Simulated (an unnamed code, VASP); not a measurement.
**GaPt3: VASP beside the unnamed code**

```xyz
4
Lattice="3.9099 0.0000 0.0000 0.0000 3.9099 0.0000 0.0000 0.0000 3.9099" Properties=species:S:1:pos:R:3 pbc="T T T"
Ga    0.0000    0.0000    0.0000
Pt    0.0000    1.9549    1.9549
Pt    1.9549    1.9549    0.0000
Pt    1.9549    0.0000    1.9549
```

The cell comes from a database or a generator and needn't be the stable form of this composition.

Alike in both runs: task single point; functional PBE; k mesh 6 × 6 × 6; occupations gaussian, width 0.1 eV; no spin polarisation.

|  | VASP | unnamed code |
| --- | --- | --- |
| version | VASP 6.6.1 | unnamed code |
| potentials or method | VASP PAW PBE potentials, release 64 (Ga_d, Pt) | scalar-relativistic, plane waves, PAW |
| plane-wave cutoff (eV) | 520 | 420 |
| valence electrons in the cell | 43 | 67 |

```csv
,VASP,unnamed code,unnamed code less VASP
gap on the k mesh at the Fermi level (eV),none,none,-
pressure (GPa),5.7,5.9,+0.20
```

A gap of «none» marks a metal or a gap that the smearing closes. The two sets of potentials don't hold the same shells in valence.

The runs have no spin-orbit coupling, so splittings on Pt are missing.

Time and hardware:

|  | VASP | unnamed code |
| --- | --- | --- |
| wall time | not given | 0.88 s |
| run on | 1 core | 2 threads |
| processor | Intel Xeon Platinum 8259CL (Skylake/Cascade Lake) | Intel Xeon 6975P-C (Granite Rapids) |
| launch command | `mpirun -np 1 vasp_std > vasp.out` | `dft run input.yaml --threads 2 --pin off --max-ram 5120MiB --backend cpu --events-out ev --progress --plain --runs-dir out` |

Each run was timed once on a host shared with other jobs, which can slow it. A run may also have computed things that aren't shown. The unnamed code was a development build. These times show the scale of the cost.
